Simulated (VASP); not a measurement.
# CoOs (P-6m2) in VASP: single point with LDA

Aim: the single point of CoOs with LDA.

All numbers are computed with VASP 6.6.1; they aren't measurements. Logs are shortened: lines on timing, memory, paths and dates and some standing lists are left out, and cuts for length are marked.

## (1) The cell of the first run

It takes space group P-6m2 (No. 187, hexagonal). The conventional cell has a = 2.671 Å, b = 2.671 Å, c = 4.117 Å, α = 90.00°, β = 90.00°, γ = 120.00°. Co (site symmetry -6m2) has 6 Os at 2.57 Å and 6 Co at 2.67 Å within 3.4 Å. Os (site symmetry -6m2) has 6 Co at 2.57 Å and 6 Os at 2.67 Å within 3.4 Å.

## (2) Single point, LDA, collinear spin, ferromagnetic start

INCAR

```
PREC     = Accurate       # precision mode
ENCUT    = 520            # plane-wave cutoff, eV
EDIFF    = 1E-7           # SCF threshold, eV
ISMEAR   = -1             # smearing method
SIGMA    = 0.1            # smearing width, eV
LREAL    = False          # projectors in reciprocal space
LASPH    = True           # aspherical terms in the spheres
NELM     = 150            # most SCF steps
ALGO     = Normal         # electronic algorithm
ISIF     = 2              # what is computed and relaxed
LWAVE    = False          # write WAVECAR
LCHARG   = False          # write CHGCAR
ISPIN    = 2              # spin polarisation
MAGMOM   = 0.6 0          # initial moments
LORBIT   = 11             # projections on sites
LMAXMIX  = 4              # l up to which the mixer works
GGA      = CA             # functional
NBANDS   = 20             # bands
```

KPOINTS

```
Automatic mesh
0
Gamma
  14 14 8
```

POSCAR

```
CoOs
1.0
    2.6712738749      0.0000000000      0.0000000000
   -1.3356369374      2.3133910361      0.0000000000
    0.0000000000      0.0000000000      4.1165570000
Co Os
1 1
Direct
    0.6666666700      0.3333333300      0.5000000000
    0.3333333300      0.6666666700      0.0000000000
```

Potentials or basis: VASP PAW LDA potentials, release 64 (Co, Os).

Launch:

```console
> cat potpaw_LDA.64/Co/POTCAR potpaw_LDA.64/Os/POTCAR > POTCAR
> mpirun -np 1 vasp_std > vasp.out
```

OUTCAR:

```text
PREC = Accurate
   ENCUT = 520
   EDIFF = 1E-7
   ISMEAR = -1
   LREAL = False
   LASPH = True
   NELM = 150
   ISIF = 2
   ISPIN = 2
   LORBIT = 11
   GGA = CA

 ion  position               nearest neighbor table
   1  0.667  0.333  0.500-   2 2.57   2 2.57   2 2.57   2 2.57   2 2.57   2 2.57
   2  0.333  0.667  0.000-   1 2.57   1 2.57   1 2.57   1 2.57   1 2.57   1 2.57

  LATTYP: Found a hexagonal cell.
 ALAT       =     2.6712738749
 C/A-ratio  =     1.5410464044

  Lattice vectors:

 A1 = (   2.6712738749,   0.0000000000,   0.0000000000)
 A2 = (  -1.3356369374,   2.3133910361,   0.0000000000)
 A3 = (   0.0000000000,   0.0000000000,   4.1165570000)

Analysis of symmetry for initial positions (statically):
=====================================================================
 Subroutine PRICEL returns:
 Original cell was already a primitive cell.

 Routine SETGRP: Setting up the symmetry group for a
 hexagonal supercell.

 Subroutine GETGRP returns: Found 12 space group operations
 (whereof 12 operations were pure point group operations)
 out of a pool of 24 trial point group operations.

The static configuration has the point symmetry D_3h.

Analysis of symmetry for dynamics (positions and initial velocities):
=====================================================================
 Subroutine PRICEL returns:
 Original cell was already a primitive cell.

 Routine SETGRP: Setting up the symmetry group for a
 hexagonal supercell.

 Subroutine GETGRP returns: Found 12 space group operations
 (whereof 12 operations were pure point group operations)
 out of a pool of 24 trial point group operations.

The dynamic configuration has the point symmetry D_3h.

Analysis of structural, dynamic, and magnetic symmetry:
=====================================================================
 Subroutine PRICEL returns:
 Original cell was already a primitive cell.

 Routine SETGRP: Setting up the symmetry group for a
 hexagonal supercell.

 Subroutine GETGRP returns: Found 12 space group operations
 (whereof 12 operations were pure point group operations)
 out of a pool of 24 trial point group operations.

The overall configuration has the point symmetry D_3h.

 Subroutine INISYM returns: Found 12 space group operations
 (whereof 12 operations are pure point group operations),
 and found     1 'primitive' translations

[... 115 lines left out ...]
  volume/ion in A,a.u.               =      12.72        85.84
  Fermi-wavevector in a.u.,A,eV,Ry     =   1.431278  2.704723 27.872299  2.048556
  Thomas-Fermi vector in A             =   2.551032
   LORBIT       =     11    0 simple, 1 ext, 2 COOP (PROOUT), +10 PAW based schemes
   GGA     = CA    functional components
   LHFCALC =     F    Hartree Fock is set to
   AEXX    =    0.0000 exact exchange contribution
   IVDW    =     0    specifies the selected vdW correction
   LEPSILON=     F    determine dielectric tensor
   LRPA    =     F    only Hartree local field effects (RPA)
 spin polarized calculation
  energy-cutoff  :      520.00
  volume of cell :       25.44
 maximum number of plane-waves:       703
 NGX is ok and might be reduce to    20
   NGX =  9   NGY =  9   NGZ = 15

 number of electron      17.0000002 magnetization       0.4521326

 Free energy of the ion-electron system (eV)
  ---------------------------------------------------
  ext. energy  EPLUGINS =         0.00000000
  ---------------------------------------------------
  free energy    TOTEN  =       -20.51065753 eV

  energy without entropy =      -20.42144089  energy(sigma->0) =      -20.46604921

 E-fermi :   9.2442     XC(G=0): -13.8399

 val. band max:        9.2421563958   @ k =   0.1429   0.1429   0.1250
 cond. band min:       9.2467288385   @ k =   0.4286   0.1429   0.1250
 fundamental gap:      0.0045724427
 Fermi energy:         9.2441913037

 spin component 1

 k-point     1 :       0.0000    0.0000    0.0000
  band No.  band energies     occupation
      1      -0.6634      1.00000
      2       2.9196      1.00000
      3       6.6025      1.00000
      4       6.6025      1.00000
      5       7.2068      1.00000
      6       7.5703      1.00000
[... 541 lines left out ...]
     19      26.0667      0.00000
     20      38.2215      0.00000

 [... further k-points ...]

 spin component 2

 k-point     1 :       0.0000    0.0000    0.0000
  band No.  band energies     occupation
      1      -0.6457      1.00000
      2       2.9800      1.00000
      3       6.6371      1.00000
      4       6.6371      1.00000
      5       7.5793      1.00000
      6       7.9265      1.00000
[... 541 lines left out ...]
     19      26.0880      0.00000
     20      38.2660      0.00000

 [... further k-points ...]

------------------------ aborting loop because EDIFF is reached ----------------------------------------

  FORCE on cell =-STRESS in cart. coord.  units (eV):
  Direction    XX          YY          ZZ          XY          YZ          ZX
  --------------------------------------------------------------------------------------
  -------------------------------------------------------------------------------------
  Total       -3.1498597     -3.1498597     -3.3111783     -0.0000000      0.0000000      0.0000000
  in kB     -198.3810517   -198.3810517   -208.5410470     -0.0000000      0.0000000      0.0000000
  external PRESSURE =    -201.7677168 kB  Pullay stress =       0.0000000 kB

 VOLUME and BASIS-vectors are now :
 -----------------------------------------------------------------------------
  energy-cutoff  :      520.00
  volume of cell :       25.44
      direct lattice vectors                 reciprocal lattice vectors
     2.671273875  0.000000000  0.000000000     0.374353229  0.216132937  0.000000000
    -1.335636937  2.313391036  0.000000000     0.000000000  0.432265875  0.000000000
     0.000000000  0.000000000  4.116557000     0.000000000  0.000000000  0.242921451

 POSITION                                       TOTAL-FORCE (eV/Angst)
 -----------------------------------------------------------------------------------
      1.33564      0.77113      2.05828         0.000000      0.000000      0.000000
     -0.00000      1.54226      0.00000        -0.000000      0.000000      0.000000
 -----------------------------------------------------------------------------------
    total drift:                                0.000001     -0.000000      0.000000

  FREE ENERGIE OF THE ION-ELECTRON SYSTEM (eV)
  ---------------------------------------------------
  free  energy   TOTEN  =       -20.5106575311 eV

  energy  without entropy=      -20.4214408948  energy(sigma->0) =      -20.46604921

 total charge

# of ion       s       p       d       tot
------------------------------------------
    1        0.451   0.523   7.314   8.288
    2        0.689   0.729   6.170   7.588
--------------------------------------------------
tot          1.140   1.253  13.484  15.876

 magnetization (x)

# of ion       s       p       d       tot
------------------------------------------
    1       -0.001  -0.002   0.466   0.463
    2       -0.001  -0.008  -0.001  -0.010
--------------------------------------------------
tot         -0.002  -0.010   0.465   0.453
```

OSZICAR:

```text
N       E                     dE             d eps       ncg     rms          rms(c)
DAV:   1     0.907446091700E+02    0.90745E+02   -0.71691E+03  9760   0.967E+02
DAV:   2    -0.173540691904E+02   -0.10810E+03   -0.94065E+02  9724   0.237E+02
DAV:   3    -0.227091813299E+02   -0.53551E+01   -0.51099E+01 11084   0.565E+01
[... 15 lines left out ...]
DAV:  19    -0.205106551217E+02   -0.37418E-04   -0.28496E-04 11208   0.374E-01    0.938E-03
DAV:  20    -0.205106545927E+02    0.52899E-06   -0.44276E-05 10884   0.146E-01    0.872E-03
DAV:  21    -0.205106574404E+02   -0.28477E-05   -0.15972E-05 10956   0.859E-02    0.114E-03
DAV:  22    -0.205106575386E+02   -0.98156E-07   -0.10336E-06 10760   0.837E-03    0.928E-04
DAV:  23    -0.205106575311E+02    0.74376E-08   -0.21746E-08  5168   0.261E-03
   1 F= -.20510658E+02 E0= -.20466049E+02  d E =-.892166E-01  mag=     0.4510
```

stdout:

```text
POSCAR found type information on POSCAR CoOs
 POSCAR found :  2 types and       2 ions
 scaLAPACK will be used
 LDA part: xc-table for (Slater(with rela. corr.)+CA(PZ))
 , standard interpolation
 POSCAR, INCAR and KPOINTS ok, starting setup
 FFT: planning ... GRIDC
 FFT: planning ... GRID_SOFT
 FFT: planning ... GRID
 WAVECAR not read
 entering main loop
```

It took 3 min on 1 thread of AMD EPYC 9R45 (Zen 5), shared host; peak memory 0.18 GiB.

What came out:

```yaml
Free_energy: -20.5107 eV
Pressure: -20.2 GPa
Net_moment: 0.45 μB per cell
Site_moments: Co +0.46; Os -0.01 μB
Valence_electrons_inside_the_program's_atomic_spheres: Co 8.29; Os 7.59
```

Caveat: spin-orbit coupling is left out, which moves the levels of the heavy elements.
